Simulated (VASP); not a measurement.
# CdF2 (Fm-3m) in VASP: a series of runs

CdF2 is run at these levels: PBE+U, PBE-based global hybrid with 5 % exact exchange; tasks: single point.

Everything below comes from runs of VASP 6.6.1. Logs are shortened: lines on timing, memory, paths and dates and some standing lists are left out, and cuts for length are marked.

### 1 The cell of the first run

It takes space group Fm-3m (No. 225, cubic). The conventional cell has a = 5.388 Å, b = 5.388 Å, c = 5.388 Å, α = 90.00°, β = 90.00°, γ = 90.00°. Within 3.1 Å of Cd (site symmetry m-3m) lie 8 F at 2.33 Å. F (site symmetry -43m) has 4 Cd at 2.33 Å and 6 F at 2.69 Å within 3.1 Å.

### 2 Single point, PBE+U

Contents of INCAR:

```
ALGO = Normal
EDIFF = 1E-7
ENCUT = 520
GGA = PE
ISIF = 2
ISMEAR = 0
LASPH = True
LCHARG = False
LDAU = True
LDAUJ = 0 0
LDAUL = 2 -1
LDAUPRINT = 1
LDAUTYPE = 2
LDAUU = 4 0
LREAL = False
LUSENCCL = False
LWAVE = False
NBANDS = 20
NELM = 150
PREC = Accurate
SIGMA = 0.01
```

Contents of KPOINTS:

```
k-points
0
Gamma
  6 6 6
```

Contents of POSCAR:

```
CdF2
1.0
    0.0000000000      2.6940000000      2.6940000000
    2.6940000000      0.0000000000      2.6940000000
    2.6940000000      2.6940000000      0.0000000000
Cd F
1 2
Direct
    0.0000000000      0.0000000000      0.0000000000
    0.2500000000      0.2500000000      0.2500000000
    0.7500000000      0.7500000000      0.7500000000
```

Potentials or basis: VASP PAW PBE potentials, release 64 (Cd, F).

Launch:

```console
> cat potpaw_PBE.64/Cd/POTCAR potpaw_PBE.64/F/POTCAR > POTCAR
> mpirun -np 1 vasp_std > vasp.out
```

OUTCAR:

```text
EDIFF = 1E-7
   ENCUT = 520
   GGA = PE
   ISIF = 2
   ISMEAR = 0
   LASPH = True
   LREAL = False
   NELM = 150
   PREC = Accurate

 ion  position               nearest neighbor table
   1  0.000  0.000  0.000-   3 2.33   3 2.33   3 2.33   2 2.33   3 2.33   2 2.33   2 2.33   2 2.33

   2  0.250  0.250  0.250-   1 2.33   1 2.33   1 2.33   1 2.33
   3  0.750  0.750  0.750-   1 2.33   1 2.33   1 2.33   1 2.33

  LATTYP: Found a face centered cubic cell.
 ALAT       =     5.3880000000

  Lattice vectors:

 A1 = (   0.0000000000,   2.6940000000,   2.6940000000)
 A2 = (   2.6940000000,   0.0000000000,   2.6940000000)
 A3 = (   2.6940000000,   2.6940000000,   0.0000000000)

Analysis of symmetry for initial positions (statically):
=====================================================================
 Subroutine PRICEL returns:
 Original cell was already a primitive cell.

 Routine SETGRP: Setting up the symmetry group for a
 face centered cubic supercell.

 Subroutine GETGRP returns: Found 48 space group operations
 (whereof 48 operations were pure point group operations)
 out of a pool of 48 trial point group operations.

The static configuration has the point symmetry O_h .

Analysis of symmetry for dynamics (positions and initial velocities):
=====================================================================
 Subroutine PRICEL returns:
 Original cell was already a primitive cell.

 Routine SETGRP: Setting up the symmetry group for a
 face centered cubic supercell.

 Subroutine GETGRP returns: Found 48 space group operations
 (whereof 48 operations were pure point group operations)
 out of a pool of 48 trial point group operations.

The dynamic configuration has the point symmetry O_h .

 Subroutine INISYM returns: Found 48 space group operations
 (whereof 48 operations are pure point group operations),
 and found     1 'primitive' translations

----------------------------------------------------------------------------------------

                                     Primitive cell

  volume of cell :      39.1041

  direct lattice vectors                    reciprocal lattice vectors
     0.000000000  2.694000000  2.694000000    -0.185597624  0.185597624  0.185597624
     2.694000000  0.000000000  2.694000000     0.185597624 -0.185597624  0.185597624
     2.694000000  2.694000000  0.000000000     0.185597624  0.185597624 -0.185597624

  length of vectors
     3.809891337  3.809891337  3.809891337     0.321464515  0.321464515  0.321464515

  position of ions in fractional coordinates (direct lattice)
     0.000000000  0.000000000  0.000000000
     0.250000000  0.250000000  0.250000000
     0.750000000  0.750000000  0.750000000

  ion indices of the primitive-cell ions
   primitive index   ion index
                 1           1
                 2           2
                 3           3

----------------------------------------------------------------------------------------

 KPOINTS: k-points

Automatic generation of k-mesh.
 Grid dimensions read from file:
 generate k-points for:    6    6    6

 Generating k-lattice:

  Cartesian coordinates                     Fractional coordinates (reciprocal lattice)
    -0.030932937  0.030932937  0.030932937     0.166666667  0.000000000  0.000000000
     0.030932937 -0.030932937  0.030932937     0.000000000  0.166666667  0.000000000
     0.030932937  0.030932937 -0.030932937     0.000000000  0.000000000  0.166666667
[... 31 lines left out ...]
   number of dos      NEDOS =    301   number of ions     NIONS =      3
   total plane-waves  NPLWV =  21952
   dimension x,y,z NGX =    28 NGY =   28 NGZ =   28
   dimension x,y,z NGXF=    56 NGYF=   56 NGZF=   56
   ions per type =               1   2
   NGX,Y,Z   is equivalent  to a cutoff of  12.22, 12.22, 12.22 a.u.
   NGXF,Y,Z  is equivalent  to a cutoff of  24.44, 24.44, 24.44 a.u.
 SYSTEM =  unknown system
   PREC   = accura    normal or accurate (medium, high low for compatibility)
   ISTART =      0    job   : 0-new  1-cont  2-samecut
   ICHARG =      2    charge: 1-file 2-atom 10-const
   ISPIN  =      1    spin polarized calculation?
   LNONCOLLINEAR =      F non collinear calculations
   LSORBIT =      F    spin-orbit coupling
   LASPH  =      T    aspherical Exc in radial PAW
   ENCUT  =  520.0 eV  38.22 Ry    6.18 a.u.   7.08  7.08  7.08*2*pi/ulx,y,z
   NELM   =    150;   NELMIN=  2; NELMDL= -5     # of ELM steps
   EDIFF  = 0.1E-06   stopping-criterion for ELM
   LREAL  =      F    real-space projection
   EDIFFG = 0.1E-05   stopping-criterion for IOM
   NSW    =      0    number of steps for IOM
   IBRION =     -1    ionic relax: 0-MD 1-quasi-New 2-CG
   NFREE  =      0    steps in history (QN), initial steepest desc. (CG)
   ISIF   =      2    stress and relaxation
   ISYM   =      2    0-nonsym 1-usesym 2-fastsym
   POTIM  = 0.5000    time-step for ionic-motion
   TEBEG  =    0.0;   TEEND  =   0.0 temperature during run
   PSTRESS=    0.0 pullay stress
   NELECT =      26.0000    total number of electrons
   NUPDOWN=      -1.0000    fix difference up-down
   EMIN   =  10.00;   EMAX   =-10.00  energy-range for DOS
   EFERMI =   0.00;   METHOD = LEGACY
   ISMEAR =     0;   SIGMA  =   0.01  broadening in eV -4-tet -1-fermi 0-gaus
   EFERMI_NEDOS =   21; number of points for ismear=-14 and -15
   IALGO  =     38    algorithm
   IMIX   =      4    mixing-type and parameters
     AMIX     =   0.40;   BMIX     =  1.00
     AMIX_MAG =   1.60;   BMIX_MAG =  1.00
  volume/ion in A,a.u.               =      13.03        87.96
  Fermi-wavevector in a.u.,A,eV,Ry     =   1.428867  2.700166 27.778468  2.041660
  Thomas-Fermi vector in A             =   2.548882
   LORBIT       =      0    0 simple, 1 ext, 2 COOP (PROOUT), +10 PAW based schemes
 LDA+U is selected, type is set to LDAUTYPE =  2
   angular momentum for each species LDAUL =     2   -1
   U (eV)           for each species LDAUU =   4.0  0.0
   J (eV)           for each species LDAUJ =   0.0  0.0
   GGA     = PE    functional components
   LHFCALC =     F    Hartree Fock is set to
   AEXX    =    0.0000 exact exchange contribution
   IVDW    =     0    specifies the selected vdW correction
   LEPSILON=     F    determine dielectric tensor
   LRPA    =     F    only Hartree local field effects (RPA)
 non-spin polarized calculation
 Gauss-broadening in eV      SIGMA  =   0.01
  energy-cutoff  :      520.00
  volume of cell :       39.10
 maximum number of plane-waves:      1067
   NGX = 15   NGY = 15   NGZ = 15

atom =   1  type =  1  l = 2

 onsite density matrix

spin component  1

  0.9976  0.0000  0.0000  0.0000 -0.0000
  0.0000  0.9976 -0.0000  0.0000 -0.0000
  0.0000 -0.0000  0.9801 -0.0000 -0.0000
  0.0000  0.0000 -0.0000  0.9976  0.0000
 -0.0000 -0.0000 -0.0000  0.0000  0.9801

spin component  2

  0.9976  0.0000  0.0000  0.0000 -0.0000
  0.0000  0.9976 -0.0000  0.0000 -0.0000
  0.0000 -0.0000  0.9801 -0.0000 -0.0000
  0.0000  0.0000 -0.0000  0.9976  0.0000
 -0.0000 -0.0000 -0.0000  0.0000  0.9801

 occupancies and eigenvectors

  o =  0.9801  v =  0.0000 -0.0000 -0.7825 -0.0000 -0.6227  0.0000  0.0000  0.0000  0.0000  0.0000      0.0000  0.0000  0.0000  0.0000  0.0000  0.0000  0.0000  0.0000  0.0000  0.0000
  o =  0.9801  v =  0.0000  0.0000  0.0000  0.0000  0.0000  0.0000 -0.0000 -0.7825 -0.0000 -0.6227      0.0000  0.0000  0.0000  0.0000  0.0000  0.0000  0.0000  0.0000  0.0000  0.0000
  o =  0.9801  v =  0.0000 -0.0000 -0.6227 -0.0000  0.7825  0.0000  0.0000  0.0000  0.0000  0.0000      0.0000  0.0000  0.0000  0.0000  0.0000  0.0000  0.0000  0.0000  0.0000  0.0000
  o =  0.9801  v =  0.0000  0.0000  0.0000  0.0000  0.0000  0.0000 -0.0000 -0.6227 -0.0000  0.7825      0.0000  0.0000  0.0000  0.0000  0.0000  0.0000  0.0000  0.0000  0.0000  0.0000
  o =  0.9976  v =  0.0000  0.1363  0.0000 -0.9907  0.0000  0.0000  0.0000  0.0000  0.0000  0.0000      0.0000  0.0000  0.0000  0.0000 -0.0000  0.0000  0.0000  0.0000  0.0000  0.0000
  o =  0.9976  v =  0.0000  0.0000  0.0000  0.0000  0.0000  0.0000  0.1363  0.0000 -0.9907  0.0000      0.0000  0.0000  0.0000  0.0000  0.0000  0.0000  0.0000  0.0000  0.0000 -0.0000
  o =  0.9976  v =  0.0000  0.0000  0.0000  0.0000  0.0000  1.0000  0.0000  0.0000  0.0000  0.0000      0.0000  0.0000  0.0000  0.0000  0.0000  0.0000  0.0000  0.0000  0.0000  0.0000
  o =  0.9976  v =  1.0000  0.0000  0.0000  0.0000  0.0000  0.0000  0.0000  0.0000  0.0000  0.0000      0.0000  0.0000  0.0000  0.0000  0.0000  0.0000  0.0000  0.0000  0.0000  0.0000
  o =  0.9976  v = -0.0000  0.9907 -0.0000  0.1363 -0.0000 -0.0000 -0.0000 -0.0000 -0.0000 -0.0000      0.0000 -0.0000  0.0000  0.0000  0.0000  0.0000  0.0000  0.0000  0.0000  0.0000
  o =  0.9976  v = -0.0000 -0.0000 -0.0000 -0.0000 -0.0000 -0.0000  0.9907 -0.0000  0.1363 -0.0000      0.0000  0.0000  0.0000  0.0000  0.0000  0.0000 -0.0000  0.0000  0.0000  0.0000

 number of electron      25.9999990 magnetization

 Free energy of the ion-electron system (eV)
  ---------------------------------------------------
  ext. energy  EPLUGINS =         0.00000000
  ---------------------------------------------------
  free energy    TOTEN  =       -10.48556582 eV

  energy without entropy =      -10.48556582  energy(sigma->0) =      -10.48556582

 E-fermi :  -1.4650     XC(G=0): -10.3840

 val. band max:       -1.5379152459   @ k =  -0.3333   0.5000   0.1667
 cond. band min:       1.7935757398   @ k =   0.0000   0.0000   0.0000
 fundamental gap:      3.3314909857
 Fermi energy:        -1.4650485564

 k-point     1 :       0.0000    0.0000    0.0000
  band No.  band energies     occupation
      1     -22.1512      2.00000
      2     -21.0518      2.00000
      3      -8.4513      2.00000
      4      -8.4513      2.00000
      5      -8.4513      2.00000
      6      -7.5991      2.00000
[... 357 lines left out ...]
     19      18.6529      0.00000
     20      19.0029      0.00000

------------------------ aborting loop because EDIFF is reached ----------------------------------------

  FORCE on cell =-STRESS in cart. coord.  units (eV):
  Direction    XX          YY          ZZ          XY          YZ          ZX
  --------------------------------------------------------------------------------------
  -------------------------------------------------------------------------------------
  Total        0.8820096      0.8820096      0.8820096     -0.0000000      0.0000000      0.0000000
  in kB       36.1377510     36.1377510     36.1377510     -0.0000000      0.0000000      0.0000000
  external PRESSURE =      36.1377510 kB  Pullay stress =       0.0000000 kB

 VOLUME and BASIS-vectors are now :
 -----------------------------------------------------------------------------
  energy-cutoff  :      520.00
  volume of cell :       39.10
      direct lattice vectors                 reciprocal lattice vectors
     0.000000000  2.694000000  2.694000000    -0.185597624  0.185597624  0.185597624
     2.694000000  0.000000000  2.694000000     0.185597624 -0.185597624  0.185597624
     2.694000000  2.694000000  0.000000000     0.185597624  0.185597624 -0.185597624

 POSITION                                       TOTAL-FORCE (eV/Angst)
 -----------------------------------------------------------------------------------
      0.00000      0.00000      0.00000         0.000000     -0.000000     -0.000000
      1.34700      1.34700      1.34700        -0.000000     -0.000000     -0.000000
      4.04100      4.04100      4.04100         0.000000      0.000000      0.000000
 -----------------------------------------------------------------------------------
    total drift:                                0.000000      0.000000      0.000000

  FREE ENERGIE OF THE ION-ELECTRON SYSTEM (eV)
  ---------------------------------------------------
  free  energy   TOTEN  =       -10.4855658240 eV

  energy  without entropy=      -10.4855658240  energy(sigma->0) =      -10.48556582
```

Run time: 36 s. Hardware: 1 × NVIDIA H100 80GB with 1 thread of AMD EPYC 7R13 (Zen 3), shared host; peak memory 1.2 GiB.

What came out:

| Item | Value |
| --- | --- |
| Free energy | -10.4856 eV |
| Pressure | 3.6 GPa |
| Band gap on the k mesh | 3.33 eV (least direct gap 4.11 eV) |

Levels at points of the mesh, in eV from the valence-band top:
```tsv
k point	band 9	band 10	band 11	band 12	band 13	band 14	band 15	band 16	band 17	band 18
(0.00, 0.00, 0.00)	-0.81	-0.81	-0.78	-0.78	-0.78	3.33	12.98	12.98	12.98	17.86
(0.50, 0.00, 0.00)	-2.07	-1.64	-1.64	-0.58	-0.58	7.42	9.40	14.77	14.77	18.00
(0.50, 0.50, 0.00)	-2.75	-2.75	-0.31	-0.07	-0.07	8.25	9.91	11.95	14.54	14.54
```

Eigenvalues of the final occupation matrices:
```
    site  spin  trace               eigenvalues
site 1 d     1   4.95  0.98 0.98 1.00 1.00 1.00
site 1 d     2   4.95  0.98 0.98 1.00 1.00 1.00
```

Caveat: the cell stands under pressure.

### 3 Single point, PBE-based global hybrid with 5 % exact exchange

POSCAR is that of step 2.

Contents of INCAR.step1:

```
SYSTEM = CdF2
  PREC = Accurate
  ENCUT = 520
  EDIFF = 1E-5
  ISMEAR = 0
  SIGMA = 0.01
  LREAL = .False.
  LASPH = .True.
  NELM = 100
  ALGO = Normal
  ISIF = 2
  LWAVE = .True.
  LCHARG = .False.
  NBANDS = 20
  GGA = PE
  LUSENCCL = .False.
```

Contents of INCAR.step2:

```
SYSTEM = CdF2
  PREC = Accurate
  ENCUT = 520
  EDIFF = 1E-6
  ISMEAR = 0
  SIGMA = 0.01
  LREAL = .False.
  LASPH = .True.
  NELM = 100
  ALGO = Normal
  ISIF = 2
  LWAVE = .False.
  LCHARG = .False.
  GGA = PE
  LHFCALC = .True.
  AEXX = 0.05
  PRECFOCK = Normal
  NBANDS = 20
  ISTART = 1
  LUSENCCL = .False.
```

Contents of KPOINTS:

```
regular mesh
0
Gamma
  6 6 6
  0 0 0
```

Potentials or basis: VASP PAW PBE potentials, release 64 (Cd, F).

Launch:

```console
> cat potpaw_PBE.64/Cd/POTCAR potpaw_PBE.64/F/POTCAR > POTCAR
> cp INCAR.step1 INCAR
> mpirun -np 1 vasp_std > vasp.out
> cp INCAR.step2 INCAR
> mpirun -np 1 vasp_std > vasp.out
```

OUTCAR:

```text
SYSTEM = CdF2
   PREC = Accurate
   ENCUT = 520
   EDIFF = 1E-6
   ISMEAR = 0
   LREAL = .False.
   LASPH = .True.
   NELM = 100
   ISIF = 2
   GGA = PE
   LHFCALC = .True.
   AEXX = 0.05
   PRECFOCK = Normal
   ISTART = 1

 ion  position               nearest neighbor table
   1  0.000  0.000  0.000-   3 2.33   3 2.33   3 2.33   2 2.33   3 2.33   2 2.33   2 2.33   2 2.33

   2  0.250  0.250  0.250-   1 2.33   1 2.33   1 2.33   1 2.33
   3  0.750  0.750  0.750-   1 2.33   1 2.33   1 2.33   1 2.33
[... 561 lines left out ...]

  FORCE on cell =-STRESS in cart. coord.  units (eV):
  Direction    XX          YY          ZZ          XY          YZ          ZX
  --------------------------------------------------------------------------------------
  -------------------------------------------------------------------------------------
  Total        1.3107493      1.3107493      1.3107493      0.0000000      0.0000000      0.0000000
  in kB       53.7041011     53.7041011     53.7041011      0.0000000      0.0000000      0.0000000
  external PRESSURE =      53.7041011 kB  Pullay stress =       0.0000000 kB

 VOLUME and BASIS-vectors are now :
 -----------------------------------------------------------------------------
  energy-cutoff  :      520.00
  volume of cell :       39.10
      direct lattice vectors                 reciprocal lattice vectors
     0.000000000  2.694000000  2.694000000    -0.185597624  0.185597624  0.185597624
     2.694000000  0.000000000  2.694000000     0.185597624 -0.185597624  0.185597624
     2.694000000  2.694000000  0.000000000     0.185597624  0.185597624 -0.185597624

 POSITION                                       TOTAL-FORCE (eV/Angst)
 -----------------------------------------------------------------------------------
      0.00000      0.00000      0.00000         0.000000     -0.000000     -0.000000
      1.34700      1.34700      1.34700        -0.000000      0.000000      0.000000
      4.04100      4.04100      4.04100         0.000000     -0.000000     -0.000000
 -----------------------------------------------------------------------------------
    total drift:                               -0.000000     -0.000000     -0.000000

  FREE ENERGIE OF THE ION-ELECTRON SYSTEM (eV)
  ---------------------------------------------------
  free  energy   TOTEN  =       -11.6877749710 eV

  energy  without entropy=      -11.6877749710  energy(sigma->0) =      -11.68777497
```

Wall time 62 min (1 × NVIDIA H100 80GB with 1 thread of AMD EPYC 7R13 (Zen 3), shared host); peak memory 1.2 GiB.

What came out:

- Free energy: -11.6878 eV
- Pressure: 5.4 GPa
- Band gap on the k mesh: 3.64 eV (least direct gap 4.14 eV)

Caveat: the cell stands under pressure; the PAW data sets were made with another functional, which shifts forces and pressure a little. A k mesh can miss the band edges.
